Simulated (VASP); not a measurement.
# TaW16S36 (a cell with a defect) in VASP: single point with PBE

Aim: the single point of TaW16S36 (a cell with a defect) with PBE.

All numbers are computed with VASP 6.6.1; they aren't measurements. Logs are shortened: lines on timing, memory, paths and dates and some standing lists are left out, and cuts for length are marked.

## 1. The cell of the first run

The cell holds a defect, 53 atoms: a = 9.381 Å, b = 9.381 Å, c = 12.165 Å, α = 90.00°, β = 90.00°, γ = 120.00°.

## 2. Single point, PBE

INCAR

```
SYSTEM = TaW16S36
ALGO = Normal
EDIFF = 1E-6
ENCUT = 400
GGA = PE
GGA_COMPAT = .FALSE.
ISIF = 2
ISMEAR = -1
LASPH = .TRUE.
LCHARG = .FALSE.
LREAL = Auto
LWAVE = .FALSE.
NBANDS = 258
NELECT = 454.0
NELM = 120
PREC = Accurate
SIGMA = 0.01
```

KPOINTS

```
Automatic mesh
0
Gamma
  1 1 1
  0.25 0.25 0.25
```

POSCAR

```
TaW16S36
1.0
    9.3812494600     -0.0000000900      0.0000000000
   -4.6906246600      8.1244004000      0.0000000000
    0.0000000000      0.0000000000     12.1647637100
W Ta S
16 1 36
Direct
    0.1146632755      0.2229333761      0.2504134953
    0.1144601717      0.5563006238      0.2504668461
    0.2087440164      0.4536665892      0.7502407131
    0.1139135500      0.8891767582      0.2504264014
    0.2103812578      0.7730723142      0.7492314045
    0.4478626820      0.2221587996      0.2504240175
    0.5500143923      0.1088821336      0.7499712463
    0.4473638392      0.5556097457      0.2502488394
    0.4475368698      0.8885324067      0.2504859176
    0.5559505601      0.7789804464      0.7498426782
    0.7820871738      0.2228483311      0.2504471992
    0.8938583365      0.1136556589      0.7501783197
    0.7810221346      0.5562950923      0.2503564453
    0.8902998468      0.4514503101      0.7491359649
    0.7814199075      0.8891451325      0.2503801202
    0.8916578620      0.7834478567      0.7486298310
    0.4754453624      0.3717026358      0.7512846298
    0.1232783949      0.2271352863      0.6279955930
    0.2248418582      0.1118886288      0.1195463418
    0.1210431409      0.2287051252      0.8748331865
    0.2249684708      0.1118485027      0.3813603051
    0.1052512171      0.5595476325      0.6119130776
    0.2246076231      0.4451746396      0.1189030083
    0.1038040396      0.5606928247      0.8871989837
    0.2249747388      0.4453974253      0.3819278459
    0.1113073466      0.8938918139      0.6219926815
    0.2249053443      0.7788464020      0.1191257006
    0.1113709498      0.8959488272      0.8744669649
    0.2247023059      0.7790059215      0.3818268164
    0.4488302538      0.2053676528      0.6016527057
    0.5593785882      0.1112457543      0.1199389511
    0.4481742204      0.2037080841      0.8998214237
    0.5593696528      0.1112850187      0.3809362114
    0.4363253365      0.5514804562      0.6221399922
    0.5583251753      0.4447682133      0.1193261977
    0.4350935941      0.5522080176      0.8786977088
    0.5580949941      0.4450333406      0.3812196530
    0.4396547001      0.8850903064      0.6215883169
    0.5586357706      0.7784857637      0.1194560811
    0.4388635899      0.8846620902      0.8779609908
    0.5583758007      0.7778773496      0.3814894486
    0.7805968672      0.2266118088      0.6231920472
    0.8926539934      0.1121451474      0.1190208897
    0.7802407009      0.2272056988      0.8762240068
    0.8926050254      0.1121461321      0.3816498298
    0.7586917022      0.5490780671      0.6258165947
    0.8916195080      0.4456080328      0.1191876007
    0.7552615005      0.5477921876      0.8705286229
    0.8914842840      0.4455991706      0.3815420596
    0.7777953954      0.8923397067      0.6187788090
    0.8920325587      0.7785628193      0.1187804412
    0.7781388102      0.8915546641      0.8804446396
    0.8919062627      0.7784389947      0.3820654565
```

Potentials or basis: VASP PAW PBE potentials, release 64 (W_sv, Ta_pv, S).

The run is started by

```sh
cat potpaw_PBE.64/W_sv/POTCAR potpaw_PBE.64/Ta_pv/POTCAR potpaw_PBE.64/S/POTCAR > POTCAR
mpirun -np 1 vasp_std > vasp.out
```

OUTCAR:

```text
SYSTEM = TaW16S36
   EDIFF = 1E-6
   ENCUT = 400
   GGA = PE
   ISIF = 2
   ISMEAR = -1
   LASPH = .TRUE.
   LREAL = Auto
   NELECT = 454.0
   NELM = 120
   PREC = Accurate

 ion  position               nearest neighbor table
   1  0.115  0.223  0.250-  19 2.40  21 2.40  45 2.41  43 2.41  23 2.41  25 2.41  11 3.12   8 3.12
                             4 3.13   2 3.13  15 3.13   6 3.13
   2  0.114  0.556  0.250-  23 2.41  25 2.41  27 2.41  49 2.41  29 2.41  47 2.41   9 3.12  11 3.12
                             4 3.13   8 3.13  13 3.13   1 3.13
   3  0.209  0.454  0.750-  18 2.38  20 2.39  22 2.39  24 2.40  36 2.42  34 2.42  17 2.96  14 2.98
                             5 2.99  12 3.08  10 3.16
   4  0.114  0.889  0.250-  29 2.40  27 2.41  19 2.41  21 2.41  51 2.41  53 2.41  15 3.12  13 3.12
                             2 3.13   1 3.13   6 3.13   9 3.13
   5  0.210  0.773  0.749-  28 2.36  26 2.37  24 2.41  22 2.41  38 2.43  40 2.43   3 2.99  14 3.01
                            16 3.04   7 3.17  10 3.21
   6  0.448  0.222  0.250-  33 2.41  31 2.41  37 2.41  35 2.41  21 2.41  19 2.41   9 3.13   4 3.13
                             1 3.13  13 3.13   8 3.13  11 3.13
   7  0.550  0.109  0.750-  40 2.40  38 2.40  30 2.42  44 2.42  32 2.42  42 2.43  17 2.88  10 3.12
                             5 3.17  14 3.20  12 3.20
   8  0.447  0.556  0.250-  37 2.40  35 2.40  41 2.41  39 2.41  23 2.41  25 2.41   1 3.12   9 3.12
                             2 3.13  13 3.13   6 3.13  15 3.13
   9  0.448  0.889  0.250-  39 2.40  41 2.40  33 2.41  31 2.41  27 2.41  29 2.41   2 3.12   8 3.12
                             6 3.13  15 3.13   4 3.13  11 3.14
  10  0.556  0.779  0.750-  38 2.39  40 2.39  52 2.40  50 2.41  34 2.42  36 2.42   7 3.12  16 3.13
                            12 3.15   3 3.16   5 3.21  17 3.50
  11  0.782  0.223  0.250-  45 2.40  43 2.41  33 2.41  31 2.41  49 2.41  47 2.41   1 3.12   2 3.12
                            15 3.13   6 3.13  13 3.13   9 3.14
[... 31 lines left out ...]
  37  0.558  0.445  0.381-   8 2.40   6 2.41  13 2.41
  38  0.440  0.885  0.622-  10 2.39   7 2.40   5 2.43
[... 13 lines left out ...]
  52  0.778  0.892  0.880-  12 2.40  10 2.40  16 2.41
  53  0.892  0.778  0.382-  15 2.41   4 2.41  13 2.41

  LATTYP: Found a hexagonal cell.
 ALAT       =     9.3812494600
 C/A-ratio  =     1.2967103968

  Lattice vectors:

 A1 = (   9.3812494600,  -0.0000000900,   0.0000000000)
 A2 = (  -4.6906246600,   8.1244004000,   0.0000000000)
 A3 = (   0.0000000000,   0.0000000000,  12.1647637100)

Analysis of symmetry for initial positions (statically):
=====================================================================
 Subroutine PRICEL returns:
 Original cell was already a primitive cell.

 Routine SETGRP: Setting up the symmetry group for a
 hexagonal supercell.

 Subroutine GETGRP returns: Found  1 space group operations
 (whereof  1 operations were pure point group operations)
 out of a pool of 24 trial point group operations.

The static configuration has the point symmetry C_1 .

Analysis of symmetry for dynamics (positions and initial velocities):
=====================================================================
 Subroutine PRICEL returns:
 Original cell was already a primitive cell.

 Routine SETGRP: Setting up the symmetry group for a
 hexagonal supercell.

 Subroutine GETGRP returns: Found  1 space group operations
 (whereof  1 operations were pure point group operations)
 out of a pool of 24 trial point group operations.

The dynamic configuration has the point symmetry C_1 .

 Subroutine INISYM returns: Found  1 space group operations
 (whereof  1 operations are pure point group operations),
 and found     1 'primitive' translations

----------------------------------------------------------------------------------------

                                     Primitive cell

  volume of cell :     927.1621

  direct lattice vectors                    reciprocal lattice vectors
     9.381249460 -0.000000090  0.000000000     0.106595610  0.061543003  0.000000000
    -4.690624660  8.124400400  0.000000000     0.000000001  0.123086007  0.000000000
     0.000000000  0.000000000 12.164763710     0.000000000  0.000000000  0.082204638

  length of vectors
     9.381249460  9.381249467 12.164763710     0.123086007  0.123086007  0.082204638

  position of ions in fractional coordinates (direct lattice)
     0.114663275  0.222933376  0.250413495
     0.114460172  0.556300624  0.250466846
     0.208744016  0.453666589  0.750240713
     0.113913550  0.889176758  0.250426401
     0.210381258  0.773072314  0.749231405
     0.447862682  0.222158800  0.250424018
[... 45 lines left out ...]
     0.778138810  0.891554664  0.880444640
     0.891906263  0.778438995  0.382065457

  ion indices of the primitive-cell ions
   primitive index   ion index
                 1           1
                 2           2
                 3           3
                 4           4
                 5           5
                 6           6
[... 45 lines left out ...]
                52          52
                53          53

----------------------------------------------------------------------------------------

 KPOINTS: Automatic mesh

Automatic generation of k-mesh.
 Grid dimensions read from file:
 generate k-points for:    1    1    1

 Generating k-lattice:

  Cartesian coordinates                     Fractional coordinates (reciprocal lattice)
     0.106595610  0.061543003  0.000000000     1.000000000 -0.000000000  0.000000000
     0.000000001  0.123086007  0.000000000     0.000000000  1.000000000  0.000000000
     0.000000000  0.000000000  0.082204638     0.000000000  0.000000000  1.000000000

  Length of vectors
     0.123086007  0.123086007  0.082204638

  Shift w.r.t. Gamma in fractional coordinates (k-lattice)
     0.250000000  0.250000000  0.250000000

 Subroutine IBZKPT returns following result:
 ===========================================

 Found      6 irreducible k-points:

 Following reciprocal coordinates:
            Coordinates               Weight
  0.250000  0.250000  0.250000      2.000000
 -0.250000  0.500000  0.250000      2.000000
  0.500000  0.250000  0.250000      2.000000
 -0.250000 -0.250000  0.250000      2.000000
  0.250000  0.500000  0.250000      2.000000
  0.500000 -0.250000  0.250000      2.000000
   k-points           NKPTS =      6   k-points in BZ     NKDIM =      6   number of bands    NBANDS=    258
   number of dos      NEDOS =    301   number of ions     NIONS =     53
   total plane-waves  NPLWV = 327680
   dimension x,y,z NGX =    64 NGY =   64 NGZ =   80
   dimension x,y,z NGXF=   128 NGYF=  128 NGZF=  160
   ions per type =              16   1  36
   NGX,Y,Z   is equivalent  to a cutoff of  11.34, 11.34, 10.93 a.u.
   NGXF,Y,Z  is equivalent  to a cutoff of  22.68, 22.68, 21.87 a.u.
 SYSTEM =  TaW16S36
   PREC   = accura    normal or accurate (medium, high low for compatibility)
   ISTART =      0    job   : 0-new  1-cont  2-samecut
   ICHARG =      2    charge: 1-file 2-atom 10-const
   ISPIN  =      1    spin polarized calculation?
   LNONCOLLINEAR =      F non collinear calculations
   LSORBIT =      F    spin-orbit coupling
   LASPH  =      T    aspherical Exc in radial PAW
   ENCUT  =  400.0 eV  29.40 Ry    5.42 a.u.  15.30 15.30 19.84*2*pi/ulx,y,z
   NELM   =    120;   NELMIN=  2; NELMDL= -5     # of ELM steps
   EDIFF  = 0.1E-05   stopping-criterion for ELM
   LREAL  =      T    real-space projection
   EDIFFG = 0.1E-04   stopping-criterion for IOM
   NSW    =      0    number of steps for IOM
   IBRION =     -1    ionic relax: 0-MD 1-quasi-New 2-CG
   NFREE  =      0    steps in history (QN), initial steepest desc. (CG)
   ISIF   =      2    stress and relaxation
   ISYM   =      2    0-nonsym 1-usesym 2-fastsym
   POTIM  = 0.5000    time-step for ionic-motion
   TEBEG  =    0.0;   TEEND  =   0.0 temperature during run
   PSTRESS=    0.0 pullay stress
   NELECT =     454.0000    total number of electrons
   NUPDOWN=      -1.0000    fix difference up-down
   EMIN   =  10.00;   EMAX   =-10.00  energy-range for DOS
   EFERMI =   0.00;   METHOD = LEGACY
   ISMEAR =    -1;   SIGMA  =   0.01  broadening in eV -4-tet -1-fermi 0-gaus
   EFERMI_NEDOS =   21; number of points for ismear=-14 and -15
   IALGO  =     38    algorithm
   IMIX   =      4    mixing-type and parameters
     AMIX     =   0.40;   BMIX     =  1.00
     AMIX_MAG =   1.60;   BMIX_MAG =  1.00
  volume/ion in A,a.u.               =      17.49       118.05
  Fermi-wavevector in a.u.,A,eV,Ry     =   1.290352  2.438412 22.653815  1.665008
  Thomas-Fermi vector in A             =   2.422189
   LORBIT       =      0    0 simple, 1 ext, 2 COOP (PROOUT), +10 PAW based schemes
   GGA     = PE    functional components
   LHFCALC =     F    Hartree Fock is set to
   AEXX    =    0.0000 exact exchange contribution
   IVDW    =     0    specifies the selected vdW correction
   LEPSILON=     F    determine dielectric tensor
   LRPA    =     F    only Hartree local field effects (RPA)
 non-spin polarized calculation
  energy-cutoff  :      400.00
  volume of cell :      927.16
 maximum number of plane-waves:     16845
 NGX is ok and might be reduce to    64
   NGX = 31   NGY = 31   NGZ = 39

 number of electron     454.0000015 magnetization

 Free energy of the ion-electron system (eV)
  ---------------------------------------------------
  ext. energy  EPLUGINS =         0.00000000
  ---------------------------------------------------
  free energy    TOTEN  =      -380.48373853 eV

  energy without entropy =     -380.48373850  energy(sigma->0) =     -380.48373852

 E-fermi :   7.9421     XC(G=0): -11.0886

 val. band max:        7.7841904884   @ k =   0.5000  -0.2500   0.2500
 cond. band min:       8.0993047583   @ k =   0.5000   0.2500   0.2500
 fundamental gap:      0.3151142699
 Fermi energy:         7.9421497984

 k-point     1 :       0.2500    0.2500    0.2500
  band No.  band energies     occupation
      1     -67.5393      2.00000
      2     -67.5333      2.00000
      3     -67.5295      2.00000
      4     -67.5243      2.00000
      5     -67.5219      2.00000
      6     -67.5175      2.00000
[... 1441 lines left out ...]
    238       9.1773      0.00000
    239       9.2174      0.00000
 [bands above 239 left out]

------------------------ aborting loop because EDIFF is reached ----------------------------------------

  FORCE on cell =-STRESS in cart. coord.  units (eV):
  Direction    XX          YY          ZZ          XY          YZ          ZX
  --------------------------------------------------------------------------------------
  -------------------------------------------------------------------------------------
  Total       70.6085777     76.7308506     57.1371248    -10.1693129      0.3370609      0.3517861
  in kB      122.0147592    132.5943188     98.7354900    -17.5730245      0.5824562      0.6079020
  external PRESSURE =     117.7815227 kB  Pullay stress =       0.0000000 kB

 VOLUME and BASIS-vectors are now :
 -----------------------------------------------------------------------------
  energy-cutoff  :      400.00
  volume of cell :      927.16
      direct lattice vectors                 reciprocal lattice vectors
     9.381249460 -0.000000090  0.000000000     0.106595610  0.061543003  0.000000000
    -4.690624660  8.124400400  0.000000000     0.000000001  0.123086007  0.000000000
     0.000000000  0.000000000 12.164763710     0.000000000  0.000000000  0.082204638

 POSITION                                       TOTAL-FORCE (eV/Angst)
 -----------------------------------------------------------------------------------
      0.02999      1.81120      3.04622        -0.151872      0.037820      0.000763
     -1.53562      4.51961      3.04687        -0.112158      0.051811     -0.012757
     -0.16970      3.68577      9.12650         0.358386     -0.522102      0.038269
     -3.10214      7.22403      3.04638        -0.097212      0.088491     -0.002320
     -1.65255      6.28075      9.11422         0.007790      0.152957     -0.010085
      3.15945      1.80491      3.04635        -0.133752      0.056031     -0.018004
[... 45 lines left out ...]
      3.11797      7.24335     10.71040         0.009478     -0.000637     -0.035465
      4.71583      6.32435      4.64774         0.058383     -0.032731     -0.012935
 -----------------------------------------------------------------------------------
    total drift:                               -0.002370     -0.000413     -0.005228

  FREE ENERGIE OF THE ION-ELECTRON SYSTEM (eV)
  ---------------------------------------------------
  free  energy   TOTEN  =      -380.4837385308 eV

  energy  without entropy=     -380.4837385000  energy(sigma->0) =     -380.48373852
```

Run time: 29 min. Hardware: 1 thread of Intel Xeon Platinum 8375C at 2.90GHz (Ice Lake), shared host; peak memory 1.1 GiB.

Results:

```
Free energy   : -380.4837 eV
Largest force : 3.464 eV/Å
```

Forces on the atoms (eV/Å):
```
W   -0.152  0.038  0.001
W   -0.112  0.052 -0.013
W    0.358 -0.522  0.038
W   -0.097  0.088 -0.002
W    0.008  0.153 -0.010
W   -0.134  0.056 -0.018
W    0.103 -0.250 -0.029
W   -0.128  0.082  0.002
W   -0.105  0.083  0.003
W    0.103 -0.287  0.016
W   -0.129  0.041 -0.030
W    0.229  0.101 -0.003
W   -0.133  0.028 -0.003
W    0.054 -0.592  0.013
W   -0.138  0.081  0.013
W   -0.067 -0.083  0.024
Ta   2.351  2.544 -0.057
S   -0.219  0.041 -0.061
S    0.063 -0.042 -0.014
S   -0.206  0.060  0.012
S    0.045 -0.032  0.003
S   -0.116 -0.038  0.216
S    0.063 -0.027  0.006
S   -0.084 -0.054 -0.208
S    0.052 -0.049 -0.019
S    0.014 -0.078 -0.005
S    0.038 -0.019  0.001
S    0.022 -0.085  0.029
S    0.064 -0.037 -0.009
S   -0.235 -0.263 -0.014
S    0.036 -0.024 -0.014
S   -0.245 -0.190 -0.038
S    0.032 -0.018  0.029
S   -0.471  0.225 -0.317
S    0.036 -0.039 -0.011
S   -0.432  0.248  0.337
S    0.069 -0.062  0.023
S   -0.022  0.041 -0.015
S    0.051 -0.065 -0.019
S   -0.007  0.050  0.006
S    0.049 -0.023 -0.022
S   -0.126 -0.135 -0.075
S    0.051 -0.025  0.007
S   -0.103 -0.119  0.108
S    0.063 -0.027  0.017
S   -0.410 -0.346  0.267
S    0.048 -0.045  0.024
S   -0.337 -0.319 -0.171
S    0.051 -0.042 -0.005
S    0.031  0.000  0.038
S    0.055 -0.041 -0.004
S    0.009 -0.001 -0.035
S    0.058 -0.033 -0.013
```

Caveat: the k points lie up to 0.77 Å⁻¹ apart; the cell carries a net charge on a neutralising background, which shifts energy and pressure; the cell is charged against a uniform background, so pressure and absolute levels hang on convention; spin-orbit coupling is left out, which moves the levels of the heavy elements.
